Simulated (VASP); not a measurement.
# MgSc (Pm-3m) in VASP: notebook

The runs below take MgSc through single point, relaxation of cell and atoms, with r2SCAN.

Everything below comes from runs of VASP 6.6.1. Logs are shortened: lines on timing, memory, paths and dates and some standing lists are left out, and cuts for length are marked.

## Step 1: The cell of the first run

It takes space group Pm-3m (No. 221, cubic). Conventional cell: a = 3.592 Å, b = 3.592 Å, c = 3.592 Å, α = 90.00°, β = 90.00°, γ = 90.00°. Mg (site symmetry m-3m) has 8 Sc at 3.11 Å and 6 Mg at 3.59 Å within 4.1 Å. Sc (site symmetry m-3m) has 8 Mg at 3.11 Å and 6 Sc at 3.59 Å within 4.1 Å.

## Step 2: Single point, r2SCAN

Contents of POSCAR:

```
MgSc
1.0
    3.5919225710      0.0000000000      0.0000000000
    0.0000000000      3.5919225710      0.0000000000
    0.0000000000      0.0000000000      3.5919225710
Mg Sc
1 1
Direct
    0.0000000000      0.0000000000      0.0000000000
    0.5000000000      0.5000000000      0.5000000000
```

Contents of INCAR.step1:

```
PREC = Accurate
ENCUT = 520
ISMEAR = 1
SIGMA = 0.05
LREAL = False
LASPH = True
NELM = 100
NBANDS = 14
GGA = PE
ALGO = Normal
EDIFF = 1E-4
LWAVE = True
LCHARG = False
```

Contents of INCAR.step2:

```
PREC = Accurate
ENCUT = 520
EDIFF = 1E-7
ISMEAR = 1
SIGMA = 0.05
LREAL = False
LASPH = True
NELM = 100
ALGO = Normal
ISIF = 2
LWAVE = False
LCHARG = False
METAGGA = R2SCAN
LMIXTAU = True
NBANDS = 14
ISTART = 1
```

Contents of KPOINTS:

```
Automatic mesh
0
Gamma
  7 7 7
```

Potentials or basis: VASP PAW PBE potentials, release 64 (Mg, Sc_sv).

Launch:

```sh
$ cat potpaw_PBE.64/Mg/POTCAR potpaw_PBE.64/Sc_sv/POTCAR > POTCAR
$ cp INCAR.step1 INCAR
$ mpirun -np 1 vasp_std > vasp.out
$ cp INCAR.step2 INCAR
$ mpirun -np 1 vasp_std > vasp.out
```

OUTCAR:

```text
PREC = Accurate
   ENCUT = 520
   EDIFF = 1E-7
   ISMEAR = 1
   LREAL = False
   LASPH = True
   NELM = 100
   ISIF = 2
   METAGGA = R2SCAN
   ISTART = 1

 ion  position               nearest neighbor table
   1  0.000  0.000  0.000-   2 3.11   2 3.11   2 3.11   2 3.11   2 3.11   2 3.11   2 3.11   2 3.11

   2  0.500  0.500  0.500-   1 3.11   1 3.11   1 3.11   1 3.11   1 3.11   1 3.11   1 3.11   1 3.11

  LATTYP: Found a simple cubic cell.
 ALAT       =     3.5919225710

  Lattice vectors:

 A1 = (   3.5919225710,   0.0000000000,   0.0000000000)
 A2 = (   0.0000000000,   3.5919225710,   0.0000000000)
 A3 = (   0.0000000000,   0.0000000000,   3.5919225710)

Analysis of symmetry for initial positions (statically):
=====================================================================
 Subroutine PRICEL returns:
 Original cell was already a primitive cell.

 Routine SETGRP: Setting up the symmetry group for a
 simple cubic supercell.

 Subroutine GETGRP returns: Found 48 space group operations
 (whereof 48 operations were pure point group operations)
 out of a pool of 48 trial point group operations.

The static configuration has the point symmetry O_h .

Analysis of symmetry for dynamics (positions and initial velocities):
=====================================================================
 Subroutine PRICEL returns:
 Original cell was already a primitive cell.

 Routine SETGRP: Setting up the symmetry group for a
 simple cubic supercell.

 Subroutine GETGRP returns: Found 48 space group operations
 (whereof 48 operations were pure point group operations)
 out of a pool of 48 trial point group operations.

The dynamic configuration has the point symmetry O_h .

 Subroutine INISYM returns: Found 48 space group operations
 (whereof 48 operations are pure point group operations),
 and found     1 'primitive' translations

----------------------------------------------------------------------------------------

                                     Primitive cell

  volume of cell :      46.3427

  direct lattice vectors                    reciprocal lattice vectors
     3.591922571  0.000000000  0.000000000     0.278402438  0.000000000  0.000000000
     0.000000000  3.591922571  0.000000000     0.000000000  0.278402438  0.000000000
     0.000000000  0.000000000  3.591922571     0.000000000  0.000000000  0.278402438

  length of vectors
     3.591922571  3.591922571  3.591922571     0.278402438  0.278402438  0.278402438

  position of ions in fractional coordinates (direct lattice)
     0.000000000  0.000000000  0.000000000
     0.500000000  0.500000000  0.500000000

  ion indices of the primitive-cell ions
   primitive index   ion index
                 1           1
                 2           2

----------------------------------------------------------------------------------------

 KPOINTS: Automatic mesh

Automatic generation of k-mesh.
 Grid dimensions read from file:
 generate k-points for:    7    7    7

 Generating k-lattice:

  Cartesian coordinates                     Fractional coordinates (reciprocal lattice)
     0.039771777  0.000000000  0.000000000     0.142857143  0.000000000  0.000000000
     0.000000000  0.039771777  0.000000000     0.000000000  0.142857143  0.000000000
     0.000000000  0.000000000  0.039771777     0.000000000  0.000000000  0.142857143

  Length of vectors
     0.039771777  0.039771777  0.039771777

  Shift w.r.t. Gamma in fractional coordinates (k-lattice)
     0.000000000  0.000000000  0.000000000

 Subroutine IBZKPT returns following result:
 ===========================================

 Found     20 irreducible k-points:

 Following reciprocal coordinates:
            Coordinates               Weight
  0.000000  0.000000  0.000000      1.000000
  0.142857  0.000000  0.000000      6.000000
  0.285714  0.000000  0.000000      6.000000
  0.428571  0.000000  0.000000      6.000000
  0.142857  0.142857  0.000000     12.000000
  0.285714  0.142857  0.000000     24.000000
[... 12 lines left out ...]
  0.428571  0.428571  0.285714     24.000000
  0.428571  0.428571  0.428571      8.000000
   k-points           NKPTS =     20   k-points in BZ     NKDIM =     20   number of bands    NBANDS=     14
   number of dos      NEDOS =    301   number of ions     NIONS =      2
   total plane-waves  NPLWV =  21952
   dimension x,y,z NGX =    28 NGY =   28 NGZ =   28
   dimension x,y,z NGXF=    56 NGYF=   56 NGZF=   56
   ions per type =               1   1
   NGX,Y,Z   is equivalent  to a cutoff of  12.96, 12.96, 12.96 a.u.
   NGXF,Y,Z  is equivalent  to a cutoff of  25.92, 25.92, 25.92 a.u.
 SYSTEM =  unknown system
   PREC   = accura    normal or accurate (medium, high low for compatibility)
   ISTART =      1    job   : 0-new  1-cont  2-samecut
   ICHARG =      0    charge: 1-file 2-atom 10-const
   ISPIN  =      1    spin polarized calculation?
   LNONCOLLINEAR =      F non collinear calculations
   LSORBIT =      F    spin-orbit coupling
   LASPH  =      T    aspherical Exc in radial PAW
   ENCUT  =  520.0 eV  38.22 Ry    6.18 a.u.   6.68  6.68  6.68*2*pi/ulx,y,z
   NELM   =    100;   NELMIN=  2; NELMDL=  0     # of ELM steps
   EDIFF  = 0.1E-06   stopping-criterion for ELM
   LREAL  =      F    real-space projection
   EDIFFG = 0.1E-05   stopping-criterion for IOM
   NSW    =      0    number of steps for IOM
   IBRION =     -1    ionic relax: 0-MD 1-quasi-New 2-CG
   NFREE  =      0    steps in history (QN), initial steepest desc. (CG)
   ISIF   =      2    stress and relaxation
   ISYM   =      2    0-nonsym 1-usesym 2-fastsym
   POTIM  = 0.5000    time-step for ionic-motion
   TEBEG  =    0.0;   TEEND  =   0.0 temperature during run
   PSTRESS=    0.0 pullay stress
   NELECT =      13.0000    total number of electrons
   NUPDOWN=      -1.0000    fix difference up-down
   EMIN   =  10.00;   EMAX   =-10.00  energy-range for DOS
   EFERMI =   0.00;   METHOD = LEGACY
   ISMEAR =     1;   SIGMA  =   0.05  broadening in eV -4-tet -1-fermi 0-gaus
   EFERMI_NEDOS =   21; number of points for ismear=-14 and -15
   IALGO  =     38    algorithm
   IMIX   =      4    mixing-type and parameters
     AMIX     =   0.40;   BMIX     =  1.00
     AMIX_MAG =   1.60;   BMIX_MAG =  1.00
  volume/ion in A,a.u.               =      23.17       156.37
  Fermi-wavevector in a.u.,A,eV,Ry     =   1.071673  2.025168 15.626062  1.148483
  Thomas-Fermi vector in A             =   2.207420
   LORBIT       =      0    0 simple, 1 ext, 2 COOP (PROOUT), +10 PAW based schemes
   METAGGA = R2SCAN    functional components
   LHFCALC =     F    Hartree Fock is set to
   AEXX    =    0.0000 exact exchange contribution
   IVDW    =     0    specifies the selected vdW correction
   LEPSILON=     F    determine dielectric tensor
   LRPA    =     F    only Hartree local field effects (RPA)
 non-spin polarized calculation
 Methfessel and Paxton  Order N= 1 SIGMA  =   0.05
  energy-cutoff  :      520.00
  volume of cell :       46.34
 maximum number of plane-waves:      1273
 NGX is ok and might be reduce to    28
   NGX = 13   NGY = 13   NGZ = 13

 number of electron      12.9999997 magnetization

 Free energy of the ion-electron system (eV)
  ---------------------------------------------------
  ext. energy  EPLUGINS =         0.00000000
  ---------------------------------------------------
  free energy    TOTEN  =       -15.62655032 eV

  energy without entropy =      -15.62566357  energy(sigma->0) =      -15.62625474

 E-fermi :   3.2491     XC(G=0):  -9.9573

 val. band max:        3.2151222231   @ k =   0.1429   0.0000   0.0000
 cond. band min:       3.2698044381   @ k =   0.4286   0.2857   0.1429
 fundamental gap:      0.0546822150
 Fermi energy:         3.2490704657

 k-point     1 :       0.0000    0.0000    0.0000
  band No.  band energies     occupation
      1     -48.7557      2.00000
      2     -26.3612      2.00000
      3     -26.3612      2.00000
      4     -26.3612      2.00000
      5      -3.2059      2.00000
      6       3.1045      2.00034
      7       3.1045      2.00034
      8       5.8456      0.00000
      9       5.8456      0.00000
     10       5.8456      0.00000
     11       8.6418      0.00000
     12       8.6418      0.00000
     13       8.6418      0.00000
     14      11.9690      0.00000

 k-point     2 :       0.1429    0.0000    0.0000
  band No.  band energies     occupation
      1     -48.7545      2.00000
      2     -26.3782      2.00000
      3     -26.3598      2.00000
      4     -26.3598      2.00000
      5      -2.9324      2.00000
      6       2.9572      2.00000
      7       3.2151      1.90463
      8       5.5314      0.00000
      9       5.5314      0.00000
     10       5.8712      0.00000
     11       7.5988      0.00000
     12       9.1663      0.00000
     13       9.1663      0.00000
     14      11.6779      0.00000

 k-point     3 :       0.2857    0.0000    0.0000
  band No.  band energies     occupation
      1     -48.7518      2.00000
      2     -26.4162      2.00000
      3     -26.3566      2.00000
      4     -26.3566      2.00000
      5      -2.1376      2.00000
      6       2.1441      2.00000
      7       3.4887     -0.00000
      8       5.0167      0.00000
      9       5.0167      0.00000
     10       5.9297      0.00000
     11       6.7223      0.00000
     12      10.3255      0.00000
     13      10.3255      0.00000
     14      10.9768      0.00000
[... 256 lines left out ...]
 k-point    19 :       0.4286    0.4286    0.2857
  band No.  band energies     occupation
      1     -48.7401      2.00000
      2     -26.4299      2.00000
      3     -26.4296      2.00000
      4     -26.3981      2.00000
      5       1.3044      2.00000
      6       2.4137      2.00000
      7       2.4242      2.00000
      8       4.2565      0.00000
      9       5.3172      0.00000
     10       5.3921      0.00000
     11       6.8823      0.00000
     12       7.9265      0.00000
     13       8.2626      0.00000
     14      10.3166      0.00000

 k-point    20 :       0.4286    0.4286    0.4286
  band No.  band energies     occupation
      1     -48.7381      2.00000
      2     -26.4267      2.00000
      3     -26.4263      2.00000
      4     -26.4263      2.00000
      5       1.8319      2.00000
      6       2.2837      2.00000
      7       2.2837      2.00000
      8       5.4759      0.00000
      9       5.5853      0.00000
     10       5.5853      0.00000
     11       7.1977      0.00000
     12       7.1977      0.00000
     13       7.2986      0.00000
     14      10.3197      0.00000

------------------------ aborting loop because EDIFF is reached ----------------------------------------

  FORCE on cell =-STRESS in cart. coord.  units (eV):
  Direction    XX          YY          ZZ          XY          YZ          ZX
  --------------------------------------------------------------------------------------
  -------------------------------------------------------------------------------------
  Total        0.0061734      0.0061734      0.0061734     -0.0000000     -0.0000000     -0.0000000
  in kB        0.2134280      0.2134280      0.2134280     -0.0000000     -0.0000000     -0.0000000
  external PRESSURE =       0.2134280 kB  Pullay stress =       0.0000000 kB

 VOLUME and BASIS-vectors are now :
 -----------------------------------------------------------------------------
  energy-cutoff  :      520.00
  volume of cell :       46.34
      direct lattice vectors                 reciprocal lattice vectors
     3.591922571  0.000000000  0.000000000     0.278402438  0.000000000  0.000000000
     0.000000000  3.591922571  0.000000000     0.000000000  0.278402438  0.000000000
     0.000000000  0.000000000  3.591922571     0.000000000  0.000000000  0.278402438

 POSITION                                       TOTAL-FORCE (eV/Angst)
 -----------------------------------------------------------------------------------
      0.00000      0.00000      0.00000         0.000000      0.000000      0.000000
      1.79596      1.79596      1.79596         0.000000      0.000000      0.000000
 -----------------------------------------------------------------------------------
    total drift:                                0.000000      0.000000      0.000000

  FREE ENERGIE OF THE ION-ELECTRON SYSTEM (eV)
  ---------------------------------------------------
  free  energy   TOTEN  =       -15.6265503222 eV

  energy  without entropy=      -15.6256635750  energy(sigma->0) =      -15.62625474
```

It took 23 s on 1 thread of Intel Xeon 6975P-C (Granite Rapids), shared host; peak memory 0.16 GiB.

What came out:

| Quantity | Value |
| --- | --- |
| Free energy | -15.6266 eV |
| Pressure | 0.0 GPa |
| Band gap on the k mesh | zero (an odd number of electrons rules out a gap without spin polarisation) |

Levels at points of the mesh, in eV from the Fermi level:
```tsv
k point	band 5	band 6	band 7	band 8	band 9	band 10
(0.00, 0.00, 0.00)	-6.45	-0.14	-0.14	2.60	2.60	2.60
```

Caveat: the PAW data sets were made with another functional, which shifts forces and pressure a little.

## Step 3: Relaxation of cell and atoms, r2SCAN

This run uses another cell than the first one, of 23.26 Å³/atom.

Contents of POSCAR:

```
MgSc
1.0
    3.5964510000      0.0000000000      0.0000000000
    0.0000000000      3.5964510000      0.0000000000
    0.0000000000      0.0000000000      3.5964510000
Mg Sc
1 1
Direct
    0.0000000000      0.0000000000      0.0000000000
    0.5000000000      0.5000000000      0.5000000000
```

Contents of INCAR.step1:

```
SYSTEM = MgSc
ALGO = Normal ; EDIFF = 1E-4
ENCUT = 600 ; GGA = PE
ISMEAR = 1 ; LASPH = .True.
LCHARG = .False. ; LREAL = .False.
LWAVE = .True. ; NELM = 80
PREC = Accurate ; SIGMA = 0.05
```

Contents of INCAR.step2:

```
SYSTEM = MgSc
ALGO = Normal ; EDIFF = 1E-6
EDIFFG = -0.03 ; ENCUT = 600
IBRION = 2 ; ISIF = 3
ISMEAR = 1 ; ISTART = 1
LASPH = .True. ; LCHARG = .False.
LMIXTAU = .True. ; LREAL = .False.
LWAVE = .False. ; METAGGA = R2SCAN
NELM = 80 ; NSW = 80
PREC = Accurate ; SIGMA = 0.05
```

Contents of KPOINTS:

```
k-points
0
Gamma
  7 7 7
  0 0 0
```

Potentials or basis: VASP PAW PBE potentials, release 64 (Mg, Sc_sv).

Launch:

```sh
$ cat potpaw_PBE.64/Mg/POTCAR potpaw_PBE.64/Sc_sv/POTCAR > POTCAR
$ cp INCAR.step1 INCAR
$ mpirun -np 1 vasp_std > vasp.out
$ cp INCAR.step2 INCAR
$ mpirun -np 1 vasp_std > vasp.out
```

Wall time 21 s (1 thread of Intel Xeon 6975P-C (Granite Rapids), shared host); peak memory 0.17 GiB.

Results (log left out):

| Item | Value |
| --- | --- |
| Free energy | -15.6270 eV |
| Pressure after relaxing | -0.2 GPa |
| Band gap on the k mesh | zero (an odd number of electrons rules out a gap without spin polarisation) |

Final structure:
```
Mg Sc
1.0
     3.59645    0.00000    0.00000
     0.00000    3.59645    0.00000
     0.00000    0.00000    3.59645
Mg Sc
1 1
Cartesian
  0.0000 0.0000 0.0000
  1.7982 1.7982 1.7982
```

Levels at points of the mesh, in eV from the Fermi level:
```
           k point  band 4  band 5  band 6  band 7  band 8  band 9  band 10
(0.00, 0.00, 0.00)  -29.62   -6.44   -0.14   -0.14    2.58    2.58     2.58
```

Caveat: the relaxation stopped at its first step, so nothing moved; the PAW data sets were made with another functional, which shifts forces and pressure a little.

The gap in the log of VASP goes by the Fermi energy; the results here count the filled bands.